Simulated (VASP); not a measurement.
# I in VASP: further runs

I is run at these levels: PBEsol; tasks: single point, molecular dynamics.

All numbers are computed with VASP 6.6.1; they aren't measurements. Logs are shortened: lines on timing, memory, paths and dates and some standing lists are left out, and cuts for length are marked.

## Step 1: The cell of the first run

The typed cell holds 8 atoms: a = 7.238 Å, b = 7.238 Å, c = 7.238 Å, α = 109.47°, β = 109.47°, γ = 109.47°.

## Step 2: Single point, PBEsol

INCAR

```
SYSTEM = I
  ALGO = Normal
  EDIFF = 1E-6
  ENCUT = 400
  GGA = PS
  GGA_COMPAT = .False.
  ISIF = 2
  ISMEAR = -1
  LASPH = .True.
  LCHARG = .False.
  LREAL = .False.
  LWAVE = .False.
  NBANDS = 38
  NELM = 120
  PREC = Accurate
  SIGMA = 0.1
```

KPOINTS

```
k-points
0
Gamma
  1 1 1
  0 0 0
```

POSCAR

```
I
1.0
   -4.1787508800      4.1787508800      4.1787508800
    4.1787508800     -4.1787508800      4.1787508800
    4.1787508800      4.1787508800     -4.1787508800
I
8
Direct
    0.0005670355      0.0002116661      0.0005025425
   -0.0001891714     -0.0000459467      0.5003158982
   -0.0004319473      0.4992960959      0.0000533652
   -0.0001324559      0.4998640886      0.5002193383
    0.5004491916      0.0010553393      0.0001140293
    0.4998275944      0.0004080167      0.4993240947
    0.4993824853      0.4998499695     -0.0005579419
    0.4996065954      0.5002442261      0.4993735113
```

Potentials or basis: VASP PAW PBE potentials, release 64 (I).

Run with:

```sh
$ cat potpaw_PBE.64/I/POTCAR > POTCAR
$ mpirun -np 1 vasp_gam > vasp.out
```

OUTCAR:

```text
SYSTEM = I
   EDIFF = 1E-6
   ENCUT = 400
   GGA = PS
   ISIF = 2
   ISMEAR = -1
   LASPH = .True.
   LREAL = .False.
   NELM = 120
   PREC = Accurate

 ion  position               nearest neighbor table
   1  0.001  0.000  0.001-
   2  1.000  1.000  0.500-
   3  1.000  0.499  0.000-
   4  1.000  0.500  0.500-
   5  0.500  0.001  0.000-
   6  0.500  0.000  0.499-
   7  0.499  0.500  0.999-
   8  0.500  0.500  0.499-

  LATTYP: Found a body centered cubic cell.
 ALAT       =     8.3575017600

  Lattice vectors:

 A1 = (  -4.1787508800,   4.1787508800,   4.1787508800)
 A2 = (   4.1787508800,  -4.1787508800,   4.1787508800)
 A3 = (   4.1787508800,   4.1787508800,  -4.1787508800)

Analysis of symmetry for initial positions (statically):
=====================================================================
 Subroutine PRICEL returns:
 Original cell was already a primitive cell.

 Routine SETGRP: Setting up the symmetry group for a
 body centered cubic supercell.

 Subroutine GETGRP returns: Found  1 space group operations
 (whereof  1 operations were pure point group operations)
 out of a pool of 48 trial point group operations.

The static configuration has the point symmetry C_1 .

Analysis of symmetry for dynamics (positions and initial velocities):
=====================================================================
 Subroutine PRICEL returns:
 Original cell was already a primitive cell.

 Routine SETGRP: Setting up the symmetry group for a
 body centered cubic supercell.

 Subroutine GETGRP returns: Found  1 space group operations
 (whereof  1 operations were pure point group operations)
 out of a pool of 48 trial point group operations.

The dynamic configuration has the point symmetry C_1 .

 Subroutine INISYM returns: Found  1 space group operations
 (whereof  1 operations are pure point group operations),
 and found     1 'primitive' translations

----------------------------------------------------------------------------------------

                                     Primitive cell

  volume of cell :     291.8767

  direct lattice vectors                    reciprocal lattice vectors
    -4.178750880  4.178750880  4.178750880     0.000000000  0.119652981  0.119652981
     4.178750880 -4.178750880  4.178750880     0.119652981  0.000000000  0.119652981
     4.178750880  4.178750880 -4.178750880     0.119652981  0.119652981  0.000000000

  length of vectors
     7.237808836  7.237808836  7.237808836     0.169214869  0.169214869  0.169214869

  position of ions in fractional coordinates (direct lattice)
     0.000567035  0.000211666  0.000502543
     0.999810829  0.999954053  0.500315898
     0.999568053  0.499296096  0.000053365
     0.999867544  0.499864089  0.500219338
     0.500449192  0.001055339  0.000114029
     0.499827594  0.000408017  0.499324095
     0.499382485  0.499849969  0.999442058
     0.499606595  0.500244226  0.499373511

  ion indices of the primitive-cell ions
   primitive index   ion index
                 1           1
                 2           2
                 3           3
                 4           4
                 5           5
                 6           6
                 7           7
                 8           8

----------------------------------------------------------------------------------------

 KPOINTS: k-points

Automatic generation of k-mesh.
 Grid dimensions read from file:
 generate k-points for:    1    1    1

 Generating k-lattice:

  Cartesian coordinates                     Fractional coordinates (reciprocal lattice)
     0.000000000  0.119652981  0.119652981     1.000000000  0.000000000  0.000000000
     0.119652981  0.000000000  0.119652981     0.000000000  1.000000000  0.000000000
     0.119652981  0.119652981  0.000000000     0.000000000  0.000000000  1.000000000

  Length of vectors
     0.169214869  0.169214869  0.169214869

  Shift w.r.t. Gamma in fractional coordinates (k-lattice)
     0.000000000  0.000000000  0.000000000

 Subroutine IBZKPT returns following result:
 ===========================================

 Found      1 irreducible k-points:

 Following reciprocal coordinates:
            Coordinates               Weight
  0.000000  0.000000  0.000000      1.000000
   k-points           NKPTS =      1   k-points in BZ     NKDIM =      1   number of bands    NBANDS=     38
   number of dos      NEDOS =    301   number of ions     NIONS =      8
   total plane-waves  NPLWV = 110592
   dimension x,y,z NGX =    48 NGY =   48 NGZ =   48
   dimension x,y,z NGXF=    96 NGYF=   96 NGZF=   96
   ions per type =               8
   NGX,Y,Z   is equivalent  to a cutoff of  11.03, 11.03, 11.03 a.u.
   NGXF,Y,Z  is equivalent  to a cutoff of  22.05, 22.05, 22.05 a.u.
 SYSTEM =  I
   PREC   = accura    normal or accurate (medium, high low for compatibility)
   ISTART =      0    job   : 0-new  1-cont  2-samecut
   ICHARG =      2    charge: 1-file 2-atom 10-const
   ISPIN  =      1    spin polarized calculation?
   LNONCOLLINEAR =      F non collinear calculations
   LSORBIT =      F    spin-orbit coupling
   LASPH  =      T    aspherical Exc in radial PAW
   ENCUT  =  400.0 eV  29.40 Ry    5.42 a.u.  11.80 11.80 11.80*2*pi/ulx,y,z
   NELM   =    120;   NELMIN=  2; NELMDL= -5     # of ELM steps
   EDIFF  = 0.1E-05   stopping-criterion for ELM
   LREAL  =      F    real-space projection
   EDIFFG = 0.1E-04   stopping-criterion for IOM
   NSW    =      0    number of steps for IOM
   IBRION =     -1    ionic relax: 0-MD 1-quasi-New 2-CG
   NFREE  =      0    steps in history (QN), initial steepest desc. (CG)
   ISIF   =      2    stress and relaxation
   ISYM   =      2    0-nonsym 1-usesym 2-fastsym
   POTIM  = 0.5000    time-step for ionic-motion
   TEBEG  =    0.0;   TEEND  =   0.0 temperature during run
   PSTRESS=    0.0 pullay stress
   NELECT =      56.0000    total number of electrons
   NUPDOWN=      -1.0000    fix difference up-down
   EMIN   =  10.00;   EMAX   =-10.00  energy-range for DOS
   EFERMI =   0.00;   METHOD = LEGACY
   ISMEAR =    -1;   SIGMA  =   0.10  broadening in eV -4-tet -1-fermi 0-gaus
   EFERMI_NEDOS =   21; number of points for ismear=-14 and -15
   IALGO  =     38    algorithm
   IMIX   =      4    mixing-type and parameters
     AMIX     =   0.40;   BMIX     =  1.00
     AMIX_MAG =   1.60;   BMIX_MAG =  1.00
  volume/ion in A,a.u.               =      36.48       246.21
  Fermi-wavevector in a.u.,A,eV,Ry     =   0.944215  1.784308 12.130172  0.891543
  Thomas-Fermi vector in A             =   2.071998
   LORBIT       =      0    0 simple, 1 ext, 2 COOP (PROOUT), +10 PAW based schemes
   GGA     = PS    functional components
   LHFCALC =     F    Hartree Fock is set to
   AEXX    =    0.0000 exact exchange contribution
   IVDW    =     0    specifies the selected vdW correction
   LEPSILON=     F    determine dielectric tensor
   LRPA    =     F    only Hartree local field effects (RPA)
 non-spin polarized calculation
  energy-cutoff  :      400.00
  volume of cell :      291.88
 maximum number of plane-waves:      2641
 NGX is ok and might be reduce to    48
   NGX = 23   NGY = 23   NGZ = 23

 number of electron      55.9999973 magnetization

 Free energy of the ion-electron system (eV)
  ---------------------------------------------------
  ext. energy  EPLUGINS =         0.00000000
  ---------------------------------------------------
  free energy    TOTEN  =        -3.52647457 eV

  energy without entropy =       -2.67793538  energy(sigma->0) =       -3.10220497

 E-fermi :   4.8115     XC(G=0):  -8.9679

 val. band max:        4.6868630775   @ k =   0.0000   0.0000   0.0000
 cond. band min:       5.0176297581   @ k =   0.0000   0.0000   0.0000
 fundamental gap:      0.3307666807
 Fermi energy:         4.8115360722

 k-point     1 :       0.0000    0.0000    0.0000
  band No.  band energies     occupation
      1      -9.0815      2.00000
      2      -7.6688      2.00000
      3      -7.6688      2.00000
      4      -7.6686      2.00000
      5      -7.6686      2.00000
      6      -7.6686      2.00000
[... 30 lines left out ...]
     37       9.7598      0.00000
     38       9.7599      0.00000

------------------------ aborting loop because EDIFF is reached ----------------------------------------

  FORCE on cell =-STRESS in cart. coord.  units (eV):
  Direction    XX          YY          ZZ          XY          YZ          ZX
  --------------------------------------------------------------------------------------
  -------------------------------------------------------------------------------------
  Total       14.5641392     14.5635063     14.5631656      0.0001522     -0.0004214      0.0001809
  in kB       79.9458583     79.9423842     79.9405140      0.0008355     -0.0023132      0.0009932
  external PRESSURE =      79.9429188 kB  Pullay stress =       0.0000000 kB

 VOLUME and BASIS-vectors are now :
 -----------------------------------------------------------------------------
  energy-cutoff  :      400.00
  volume of cell :      291.88
      direct lattice vectors                 reciprocal lattice vectors
    -4.178750880  4.178750880  4.178750880     0.000000000  0.119652981  0.119652981
     4.178750880 -4.178750880  4.178750880     0.119652981  0.000000000  0.119652981
     4.178750880  4.178750880 -4.178750880     0.119652981  0.119652981  0.000000000

 POSITION                                       TOTAL-FORCE (eV/Angst)
 -----------------------------------------------------------------------------------
      0.00061      0.00359      0.00115        -0.006696      0.018108     -0.007337
      2.09129      2.09010      6.26582         0.000268      0.005220     -0.012905
     -2.09029      2.09073      6.26316        -0.000128      0.008819     -0.019493
      0.00090      4.17968      4.17671         0.006492      0.014279     -0.007738
     -2.08637      2.08732      2.09519        -0.003459     -0.004652      0.019433
     -0.00040      4.17350      0.00381        -0.002209     -0.017682      0.008335
      4.17837      4.17447     -0.00088         0.001065     -0.014702      0.007316
      2.08942      2.08409      2.09137         0.004667     -0.009390      0.012390
 -----------------------------------------------------------------------------------
    total drift:                                0.000054     -0.000283      0.000077

  FREE ENERGIE OF THE ION-ELECTRON SYSTEM (eV)
  ---------------------------------------------------
  free  energy   TOTEN  =        -3.5264745705 eV

  energy  without entropy=       -2.6779353753  energy(sigma->0) =       -3.10220497
```

Wall time 27 s (1 thread of AMD EPYC, shared host); peak memory 0.25 GiB.

What came out:

| Item | Value |
| --- | --- |
| Free energy | -3.5265 eV |
| Pressure | 8.0 GPa |
| Largest force | 0.021 eV/Å |
| Band gap on the k mesh | zero (filled and empty bands touch) |

Forces on the atoms (eV/Å):
```
I   -0.007  0.018 -0.007
I    0.000  0.005 -0.013
I    0.000  0.009 -0.019
I    0.006  0.014 -0.008
I   -0.003 -0.005  0.019
I   -0.002 -0.018  0.008
I    0.001 -0.015  0.007
I    0.005 -0.009  0.012
```

Levels at points of the mesh, in eV from the Fermi level:
| k point | band 26 | band 27 | band 28 | band 29 | band 30 | band 31 | band 32 | band 33 |
| --- | --- | --- | --- | --- | --- | --- | --- | --- |
| (0.00, 0.00, 0.00) | -0.12 | -0.12 | -0.12 | -0.12 | 0.21 | 0.21 | 0.21 | 3.72 |

Caveat: the k points lie up to 1.06 Å⁻¹ apart, too coarse for converged energies, forces and pressures; the PAW data sets were made with another functional, which shifts forces and pressure a little; spin-orbit coupling is left out, which moves the levels of the heavy elements.

## Step 3: Single point, PBEsol

INCAR

```
PREC     = Accurate       # precision mode
ENCUT    = 400            # plane-wave cutoff, eV
EDIFF    = 1E-6           # SCF threshold, eV
ISMEAR   = -1             # smearing method
SIGMA    = 0.1            # smearing width, eV
LREAL    = False          # projectors in reciprocal space
LASPH    = True           # aspherical terms in the spheres
NELM     = 120            # most SCF steps
ALGO     = Normal         # electronic algorithm
ISIF     = 2              # what is computed and relaxed
LWAVE    = False          # write WAVECAR
LCHARG   = False          # write CHGCAR
GGA      = PS             # functional
NBANDS   = 38             # bands
GGA_COMPAT= False
```

KPOINTS

```
regular mesh
0
Gamma
  1 1 1
```

POSCAR

```
I
1.0
   -4.1787508800      4.1787508800      4.1787508800
    4.1787508800     -4.1787508800      4.1787508800
    4.1787508800      4.1787508800     -4.1787508800
I
8
Direct
    0.0008494165     -0.0005255159     -0.0005349685
   -0.0011521386      0.0002621597      0.5005660926
   -0.0013652405      0.4983702211     -0.0005228835
   -0.0004138797      0.4995722550      0.4999380341
    0.5004197570      0.0018990125     -0.0005918036
    0.5005007621      0.0011152854      0.4982466196
    0.4998837117      0.5002863439     -0.0004021537
    0.5002333377      0.5010979501      0.4992795838
```

Potentials or basis: VASP PAW PBE potentials, release 64 (I).

Run with:

```sh
$ cat potpaw_PBE.64/I/POTCAR > POTCAR
$ mpirun -np 1 vasp_gam > vasp.out
```

It took 40 s on 1 thread of AMD EPYC, shared host; peak memory 0.25 GiB.

It converged, with:

```
Free energy            : -3.5274 eV
Pressure               : 8.0 GPa
Largest force          : 0.047 eV/Å
Band gap on the k mesh : zero (filled and empty bands touch)
```

Forces in eV/Å, atoms in the order of the input:
```
I   -0.015  0.042 -0.013
I    0.009  0.012 -0.018
I   -0.004  0.017 -0.041
I    0.010  0.022 -0.013
I   -0.012 -0.015  0.039
I   -0.011 -0.040  0.017
I    0.007 -0.019  0.015
I    0.017 -0.018  0.016
```

Levels at points of the mesh, in eV from the Fermi level:
| k point | band 27 | band 28 | band 29 | band 30 | band 31 | band 32 |
| --- | --- | --- | --- | --- | --- | --- |
| (0.00, 0.00, 0.00) | -0.12 | -0.12 | -0.12 | 0.21 | 0.21 | 0.21 |

Caveat: the k points lie up to 1.06 Å⁻¹ apart, too coarse for converged energies, forces and pressures; the PAW data sets were made with another functional, which shifts forces and pressure a little; spin-orbit coupling is left out, which moves the levels of the heavy elements.

## Step 4: Single point, PBEsol

INCAR

```
SYSTEM = I
PREC     = Accurate       ! precision mode
ENCUT    = 400            ! plane-wave cutoff, eV
EDIFF    = 1E-6           ! SCF threshold, eV
ISMEAR   = -1             ! smearing method
SIGMA    = 0.1            ! smearing width, eV
LREAL    = .False.        ! projectors in reciprocal space
LASPH    = .True.         ! aspherical terms in the spheres
NELM     = 120            ! most SCF steps
ALGO     = Normal         ! electronic algorithm
ISIF     = 2              ! what is computed and relaxed
LWAVE    = .False.        ! write WAVECAR
LCHARG   = .False.        ! write CHGCAR
GGA      = PS             ! functional
NBANDS   = 38             ! bands
GGA_COMPAT= .False.
```

KPOINTS

```
regular mesh
0
Gamma
  1 1 1
  0 0 0
```

POSCAR

```
I
1.0
   -4.1787508800      4.1787508800      4.1787508800
    4.1787508800     -4.1787508800      4.1787508800
    4.1787508800      4.1787508800     -4.1787508800
I
8
Direct
    0.0007081063     -0.0025387970     -0.0022939870
   -0.0022756800      0.0010853722      0.5013672890
   -0.0017079267      0.4975108734     -0.0007861201
   -0.0027279683      0.4981012412      0.4988676185
    0.5006397988      0.0026036489     -0.0014540230
    0.5013542468      0.0013706249      0.4976298085
    0.5009015996      0.5007021381      0.0002037690
    0.5012670198      0.5017246924      0.4996336369
```

Run with:

```sh
$ cat potpaw_PBE.64/I/POTCAR > POTCAR
$ mpirun -np 1 vasp_gam > vasp.out
```

Wall time 29 s (1 thread of AMD EPYC, shared host); peak memory 0.25 GiB.

Results (log left out):

```
Free energy            : -3.5290 eV
Pressure               : 8.0 GPa
Largest force          : 0.078 eV/Å
Band gap on the k mesh : zero (filled and empty bands touch)
```

Forces on the atoms (eV/Å):
```
I   -0.033  0.066 -0.026
I    0.028  0.019 -0.008
I   -0.014  0.036 -0.056
I    0.019  0.012 -0.024
I   -0.028 -0.026  0.055
I   -0.021 -0.063  0.025
I    0.013 -0.010  0.028
I    0.037 -0.034  0.007
```

Levels at points of the mesh, in eV from the Fermi level:
```
           k point  band 25  band 26  band 27  band 28  band 29  band 30  band 31  band 32  band 33  band 34
(0.00, 0.00, 0.00)    -0.13    -0.12    -0.12    -0.12    -0.12     0.21     0.21     0.21     3.72     3.72
```

Caveat: the k points lie up to 1.06 Å⁻¹ apart, too coarse for converged energies, forces and pressures; the PAW data sets were made with another functional, which shifts forces and pressure a little; spin-orbit coupling is left out, which moves the levels of the heavy elements.

(Continued in part 2 of 2.)

The gap in the log of VASP goes by the Fermi energy; the results here count the filled bands.